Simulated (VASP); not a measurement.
# Ti3Nb (I4/mmm) in VASP: a series of runs

Aim: see how the results for Ti3Nb move with the level of theory and the settings. Levels: LDA, r2SCAN. Tasks: single point.

Program: VASP 6.6.1. These are calculated values, not measurements. Logs are shortened: lines on timing, memory, paths and dates and some standing lists are left out, and cuts for length are marked.

### Step 1. The cell of the first run

The structure is tetragonal, space group I4/mmm (No. 139). Conventional cell: a = 3.955 Å, b = 3.955 Å, c = 8.983 Å, α = 90.00°, β = 90.00°, γ = 90.00°. Within 3.7 Å of Nb (site symmetry 4/mmm) lie 12 Ti at 2.80 to 2.99 Å. Within 3.7 Å of Ti (site symmetry 4/mmm) lie 4 Nb at 2.80 Å and 8 Ti at 2.99 Å. Within 3.7 Å of Ti (site symmetry -4m2) lie 8 Ti at 2.80 to 2.99 Å and 4 Nb at 2.99 Å.

### Step 2. Single point, LDA

The input, INCAR:

```
ALGO = Normal ; EDIFF = 1E-6
ENCUT = 500 ; GGA = CA
GGA_COMPAT = False ; ISIF = 2
ISMEAR = -1 ; LASPH = True
LCHARG = False ; LREAL = False
LWAVE = False ; NBANDS = 32
NELM = 120 ; PREC = Accurate
SIGMA = 0.05
```

The input, KPOINTS:

```
k-points
0
Gamma
  9 9 9
```

The input, POSCAR:

```
Ti3Nb
1.0
   -1.9775710000      1.9775710000      4.4915120000
    1.9775710000     -1.9775710000      4.4915120000
    1.9775710000      1.9775710000     -4.4915120000
Nb Ti
1 3
Direct
    0.0000000000      0.0000000000      0.0000000000
    0.5000000000      0.5000000000      0.0000000000
    0.2500000000      0.7500000000      0.5000000000
    0.7500000000      0.2500000000      0.5000000000
```

Potentials or basis: VASP PAW LDA potentials, release 64 (Nb_sv, Ti_sv).

Command:

```
cat potpaw_LDA.64/Nb_sv/POTCAR potpaw_LDA.64/Ti_sv/POTCAR > POTCAR
mpirun -np 1 vasp_std > vasp.out
```

OUTCAR:

```text
EDIFF = 1E-6
   ENCUT = 500
   GGA = CA
   ISIF = 2
   ISMEAR = -1
   LASPH = True
   LREAL = False
   NELM = 120
   PREC = Accurate

 ion  position               nearest neighbor table
   1  0.000  0.000  0.000-   2 2.80   2 2.80   2 2.80   2 2.80
   2  0.500  0.500  0.000-   1 2.80   1 2.80   1 2.80   1 2.80
   3  0.250  0.750  0.500-   4 2.80   4 2.80   4 2.80   4 2.80
   4  0.750  0.250  0.500-   3 2.80   3 2.80   3 2.80   3 2.80

  LATTYP: Found a body centered tetragonal cell.
 ALAT       =     3.9551420000
 C/A-ratio  =     2.2712266715

  Lattice vectors:

 A1 = (  -1.9775710000,   1.9775710000,   4.4915120000)
 A2 = (   1.9775710000,  -1.9775710000,   4.4915120000)
 A3 = (   1.9775710000,   1.9775710000,  -4.4915120000)

Analysis of symmetry for initial positions (statically):
=====================================================================
 Subroutine PRICEL returns:
 Original cell was already a primitive cell.

 Routine SETGRP: Setting up the symmetry group for a
 body centered tetragonal supercell.

 Subroutine GETGRP returns: Found 16 space group operations
 (whereof 16 operations were pure point group operations)
 out of a pool of 16 trial point group operations.

The static configuration has the point symmetry D_4h.

Analysis of symmetry for dynamics (positions and initial velocities):
=====================================================================
 Subroutine PRICEL returns:
 Original cell was already a primitive cell.

 Routine SETGRP: Setting up the symmetry group for a
 body centered tetragonal supercell.

 Subroutine GETGRP returns: Found 16 space group operations
 (whereof 16 operations were pure point group operations)
 out of a pool of 16 trial point group operations.

The dynamic configuration has the point symmetry D_4h.

 Subroutine INISYM returns: Found 16 space group operations
 (whereof 16 operations are pure point group operations),
 and found     1 'primitive' translations

----------------------------------------------------------------------------------------

                                     Primitive cell

  volume of cell :      70.2614

  direct lattice vectors                    reciprocal lattice vectors
    -1.977571000  1.977571000  4.491512000     0.000000000  0.252835423  0.111321087
     1.977571000 -1.977571000  4.491512000     0.252835423  0.000000000  0.111321087
     1.977571000  1.977571000 -4.491512000     0.252835423  0.252835423  0.000000000

  length of vectors
     5.291054164  5.291054164  5.291054164     0.276257372  0.276257372  0.357563284

  position of ions in fractional coordinates (direct lattice)
     0.000000000  0.000000000  0.000000000
     0.500000000  0.500000000  0.000000000
     0.250000000  0.750000000  0.500000000
     0.750000000  0.250000000  0.500000000

  ion indices of the primitive-cell ions
   primitive index   ion index
                 1           1
                 2           2
                 3           3
                 4           4

----------------------------------------------------------------------------------------

 KPOINTS: k-points

Automatic generation of k-mesh.
 Grid dimensions read from file:
 generate k-points for:    9    9    9

 Generating k-lattice:

  Cartesian coordinates                     Fractional coordinates (reciprocal lattice)
     0.000000000  0.028092825  0.012369010     0.111111111  0.000000000  0.000000000
     0.028092825  0.000000000  0.012369010     0.000000000  0.111111111  0.000000000
     0.028092825  0.028092825  0.000000000     0.000000000  0.000000000  0.111111111

  Length of vectors
     0.030695264  0.030695264  0.039729254

  Shift w.r.t. Gamma in fractional coordinates (k-lattice)
     0.000000000  0.000000000  0.000000000

 Subroutine IBZKPT returns following result:
 ===========================================

 Found     75 irreducible k-points:

 Following reciprocal coordinates:
            Coordinates               Weight
  0.000000  0.000000  0.000000      1.000000
  0.111111  0.000000 -0.000000      8.000000
  0.222222  0.000000 -0.000000      8.000000
  0.333333  0.000000  0.000000      8.000000
  0.444444  0.000000 -0.000000      8.000000
  0.111111  0.111111 -0.000000      8.000000
[... 16 lines left out ...]
 -0.333333  0.333333  0.000000      4.000000
  0.444444  0.444444 -0.000000      8.000000
 [... further k-points ...]
   k-points           NKPTS =     75   k-points in BZ     NKDIM =     75   number of bands    NBANDS=     32
   number of dos      NEDOS =    301   number of ions     NIONS =      4
   total plane-waves  NPLWV =  64000
   dimension x,y,z NGX =    40 NGY =   40 NGZ =   40
   dimension x,y,z NGXF=    80 NGYF=   80 NGZF=   80
   ions per type =               1   3
   NGX,Y,Z   is equivalent  to a cutoff of  12.57, 12.57, 12.57 a.u.
   NGXF,Y,Z  is equivalent  to a cutoff of  25.14, 25.14, 25.14 a.u.
 SYSTEM =  unknown system
   PREC   = accura    normal or accurate (medium, high low for compatibility)
   ISTART =      0    job   : 0-new  1-cont  2-samecut
   ICHARG =      2    charge: 1-file 2-atom 10-const
   ISPIN  =      1    spin polarized calculation?
   LNONCOLLINEAR =      F non collinear calculations
   LSORBIT =      F    spin-orbit coupling
   LASPH  =      T    aspherical Exc in radial PAW
   ENCUT  =  500.0 eV  36.75 Ry    6.06 a.u.   9.65  9.65  9.65*2*pi/ulx,y,z
   NELM   =    120;   NELMIN=  2; NELMDL= -5     # of ELM steps
   EDIFF  = 0.1E-05   stopping-criterion for ELM
   LREAL  =      F    real-space projection
   EDIFFG = 0.1E-04   stopping-criterion for IOM
   NSW    =      0    number of steps for IOM
   IBRION =     -1    ionic relax: 0-MD 1-quasi-New 2-CG
   NFREE  =      0    steps in history (QN), initial steepest desc. (CG)
   ISIF   =      2    stress and relaxation
   ISYM   =      2    0-nonsym 1-usesym 2-fastsym
   POTIM  = 0.5000    time-step for ionic-motion
   TEBEG  =    0.0;   TEEND  =   0.0 temperature during run
   PSTRESS=    0.0 pullay stress
   NELECT =      49.0000    total number of electrons
   NUPDOWN=      -1.0000    fix difference up-down
   EMIN   =  10.00;   EMAX   =-10.00  energy-range for DOS
   EFERMI =   0.00;   METHOD = LEGACY
   ISMEAR =    -1;   SIGMA  =   0.05  broadening in eV -4-tet -1-fermi 0-gaus
   EFERMI_NEDOS =   21; number of points for ismear=-14 and -15
   IALGO  =     38    algorithm
   IMIX   =      4    mixing-type and parameters
     AMIX     =   0.40;   BMIX     =  1.00
     AMIX_MAG =   1.60;   BMIX_MAG =  1.00
  volume/ion in A,a.u.               =      17.57       118.54
  Fermi-wavevector in a.u.,A,eV,Ry     =   1.451782  2.743469 28.676588  2.107670
  Thomas-Fermi vector in A             =   2.569239
   LORBIT       =      0    0 simple, 1 ext, 2 COOP (PROOUT), +10 PAW based schemes
   GGA     = CA    functional components
   LHFCALC =     F    Hartree Fock is set to
   AEXX    =    0.0000 exact exchange contribution
   IVDW    =     0    specifies the selected vdW correction
   LEPSILON=     F    determine dielectric tensor
   LRPA    =     F    only Hartree local field effects (RPA)
 non-spin polarized calculation
  energy-cutoff  :      500.00
  volume of cell :       70.26
 maximum number of plane-waves:      1796
   NGX = 19   NGY = 19   NGZ = 19

 number of electron      48.9999998 magnetization

 Free energy of the ion-electron system (eV)
  ---------------------------------------------------
  ext. energy  EPLUGINS =         0.00000000
  ---------------------------------------------------
  free energy    TOTEN  =       -36.46235773 eV

  energy without entropy =      -36.40513770  energy(sigma->0) =      -36.43374771

 E-fermi :   8.7440     XC(G=0): -12.0185

 val. band max:        8.7415869891   @ k =   0.3333   0.1111  -0.0000
 cond. band min:       8.7529300691   @ k =  -0.1111   0.2222   0.1111
 fundamental gap:      0.0113430800
 Fermi energy:         8.7439666327

 k-point     1 :       0.0000    0.0000    0.0000
  band No.  band energies     occupation
      1     -47.2470      2.00000
      2     -47.0988      2.00000
      3     -47.0789      2.00000
      4     -45.2534      2.00000
      5     -24.0398      2.00000
      6     -24.0398      2.00000
[... 24 lines left out ...]
     31      10.5807      0.00000
     32      10.8524      0.00000

 k-point     2 :       0.1111    0.0000   -0.0000
  band No.  band energies     occupation
      1     -47.2420      2.00000
      2     -47.1028      2.00000
      3     -47.0793      2.00000
      4     -45.2541      2.00000
      5     -24.0390      2.00000
      6     -24.0282      2.00000
[... 24 lines left out ...]
     31      10.7129      0.00000
     32      11.0031      0.00000

 k-point     3 :       0.2222    0.0000   -0.0000
  band No.  band energies     occupation
      1     -47.2276      2.00000
      2     -47.1143      2.00000
      3     -47.0802      2.00000
      4     -45.2558      2.00000
      5     -24.0216      2.00000
      6     -23.9948      2.00000
[... 24 lines left out ...]
     31      10.8981      0.00000
     32      11.2415      0.00000

 k-point     4 :       0.3333    0.0000    0.0000
  band No.  band energies     occupation
      1     -47.2063      2.00000
      2     -47.1323      2.00000
      3     -47.0813      2.00000
      4     -45.2577      2.00000
      5     -23.9811      2.00000
      6     -23.9435      2.00000
[... 24 lines left out ...]
     31      10.8668      0.00000
     32      11.1307      0.00000

 k-point     5 :       0.4444    0.0000   -0.0000
  band No.  band energies     occupation
      1     -47.1813      2.00000
      2     -47.1551      2.00000
      3     -47.0820      2.00000
      4     -45.2590      2.00000
      5     -23.9355      2.00000
      6     -23.8999      2.00000
[... 584 lines left out ...]
     31      10.5425      0.00000
     32      10.7190      0.00000

 k-point    22 :      -0.4444    0.3333    0.0000
  band No.  band energies     occupation
      1     -47.1728      2.00000
      2     -47.1585      2.00000
      3     -47.0847      2.00000
      4     -45.2580      2.00000
      5     -24.1442      2.00000
      6     -24.0549      2.00000
[... 24 lines left out ...]
     31      10.6061      0.00000
     32      10.8133      0.00000

 k-point    23 :      -0.3333    0.3333    0.0000
  band No.  band energies     occupation
      1     -47.1865      2.00000
      2     -47.1478      2.00000
      3     -47.0826      2.00000
      4     -45.2577      2.00000
      5     -24.1443      2.00000
      6     -23.9888      2.00000
[... 24 lines left out ...]
     31      10.7392      0.00000
     32      10.8014      0.00000

 k-point    24 :       0.4444    0.4444   -0.0000
  band No.  band energies     occupation
      1     -47.1660      2.00000
      2     -47.1622      2.00000
      3     -47.0869      2.00000
      4     -45.2578      2.00000
      5     -24.1582      2.00000
      6     -24.1117      2.00000
[... 24 lines left out ...]
     31      10.5657      0.00000
     32      10.6532      0.00000

 [... further k-points ...]

------------------------ aborting loop because EDIFF is reached ----------------------------------------

  FORCE on cell =-STRESS in cart. coord.  units (eV):
  Direction    XX          YY          ZZ          XY          YZ          ZX
  --------------------------------------------------------------------------------------
  -------------------------------------------------------------------------------------
  Total       -4.0865552     -4.0865552     -4.0248446      0.0000000      0.0000000      0.0000000
  in kB      -93.1861203    -93.1861203    -91.7789270      0.0000000      0.0000000      0.0000000
  external PRESSURE =     -92.7170558 kB  Pullay stress =       0.0000000 kB

 VOLUME and BASIS-vectors are now :
 -----------------------------------------------------------------------------
  energy-cutoff  :      500.00
  volume of cell :       70.26
      direct lattice vectors                 reciprocal lattice vectors
    -1.977571000  1.977571000  4.491512000     0.000000000  0.252835423  0.111321087
     1.977571000 -1.977571000  4.491512000     0.252835423  0.000000000  0.111321087
     1.977571000  1.977571000 -4.491512000     0.252835423  0.252835423  0.000000000

 POSITION                                       TOTAL-FORCE (eV/Angst)
 -----------------------------------------------------------------------------------
      0.00000      0.00000      0.00000         0.000000     -0.000000     -0.000000
      0.00000      0.00000      4.49151         0.000000     -0.000000     -0.000000
      1.97757      0.00000      2.24576         0.000000     -0.000000     -0.000000
      0.00000      1.97757      2.24576        -0.000000      0.000000      0.000000
 -----------------------------------------------------------------------------------
    total drift:                               -0.000000     -0.000000      0.000000

  FREE ENERGIE OF THE ION-ELECTRON SYSTEM (eV)
  ---------------------------------------------------
  free  energy   TOTEN  =       -36.4623577266 eV

  energy  without entropy=      -36.4051376953  energy(sigma->0) =      -36.43374771
```

Wall time 7 min (1 thread of Intel Xeon 8259CL, shared host); peak memory 0.3 GiB.

What came out:

* Free energy: -36.4624 eV
* Pressure: -9.3 GPa
* Band gap on the k mesh: zero (an odd number of electrons rules out a gap without spin polarisation)

Stress tensor (GPa, compression positive):
```
-9.32  0.00  0.00
 0.00 -9.32  0.00
 0.00  0.00 -9.18
```

Levels at points of the mesh, in eV from the Fermi level:
```tsv
k point	band 21	band 22	band 23	band 24	band 25	band 26	band 27	band 28	band 29	band 30
(0.00, 0.00, 0.00)	-1.76	-0.65	-0.65	-0.16	-0.16	0.04	1.22	1.22	1.74	1.80
```

Caveat: the cell stands under tension.

### Step 3. Single point, r2SCAN

POSCAR is that of step 2.

The input, INCAR.step1:

```
PREC     = Accurate       # precision mode
ENCUT    = 550            # plane-wave cutoff, eV
ISMEAR   = -1             # smearing method
SIGMA    = 0.05           # smearing width, eV
LREAL    = F              # projectors in reciprocal space
LASPH    = T              # aspherical terms in the spheres
NELM     = 120            # most SCF steps
NBANDS   = 32             # bands
GGA      = PE             # functional
ALGO     = Normal         # electronic algorithm
EDIFF    = 1E-5           # SCF threshold, eV
LWAVE    = T              # write WAVECAR
LCHARG   = F              # write CHGCAR
GGA_COMPAT= F
```

The input, INCAR.step2:

```
PREC     = Accurate       # precision mode
ENCUT    = 550            # plane-wave cutoff, eV
EDIFF    = 1E-6           # SCF threshold, eV
ISMEAR   = -1             # smearing method
SIGMA    = 0.05           # smearing width, eV
LREAL    = F              # projectors in reciprocal space
LASPH    = T              # aspherical terms in the spheres
NELM     = 120            # most SCF steps
ALGO     = Normal         # electronic algorithm
ISIF     = 2              # what is computed and relaxed
LWAVE    = F              # write WAVECAR
LCHARG   = F              # write CHGCAR
METAGGA  = R2SCAN         # meta-GGA
LMIXTAU  = T            
NBANDS   = 32             # bands
ISTART   = 1            
GGA_COMPAT= F
```

The input, KPOINTS:

```
regular mesh
0
Gamma
  9 9 9
```

Potentials or basis: VASP PAW PBE potentials, release 64 (Nb_sv, Ti_sv).

Command:

```
cat potpaw_PBE.64/Nb_sv/POTCAR potpaw_PBE.64/Ti_sv/POTCAR > POTCAR
cp INCAR.step1 INCAR
mpirun -np 1 vasp_std > vasp.out
cp INCAR.step2 INCAR
mpirun -np 1 vasp_std > vasp.out
```

It took 31 min on 1 thread of Intel Xeon 8259CL, shared host; peak memory 0.36 GiB.

Results (log left out):

* Free energy: -63.3575 eV
* Pressure: -0.5 GPa
* Band gap on the k mesh: zero (an odd number of electrons rules out a gap without spin polarisation)

Stress tensor (GPa, compression positive):
```
-0.20  0.00  0.00
 0.00 -0.20  0.00
 0.00  0.00 -1.04
```

Levels at points of the mesh, in eV from the Fermi level:
| k point | band 22 | band 23 | band 24 | band 25 | band 26 | band 27 |
| --- | --- | --- | --- | --- | --- | --- |
| (0.00, 0.00, 0.00) | -0.73 | -0.73 | -0.20 | -0.20 | 0.14 | 1.36 |

Caveat: the PAW data sets were made with another functional, which shifts forces and pressure a little.

The gap in the log of VASP goes by the Fermi energy; the results here count the filled bands.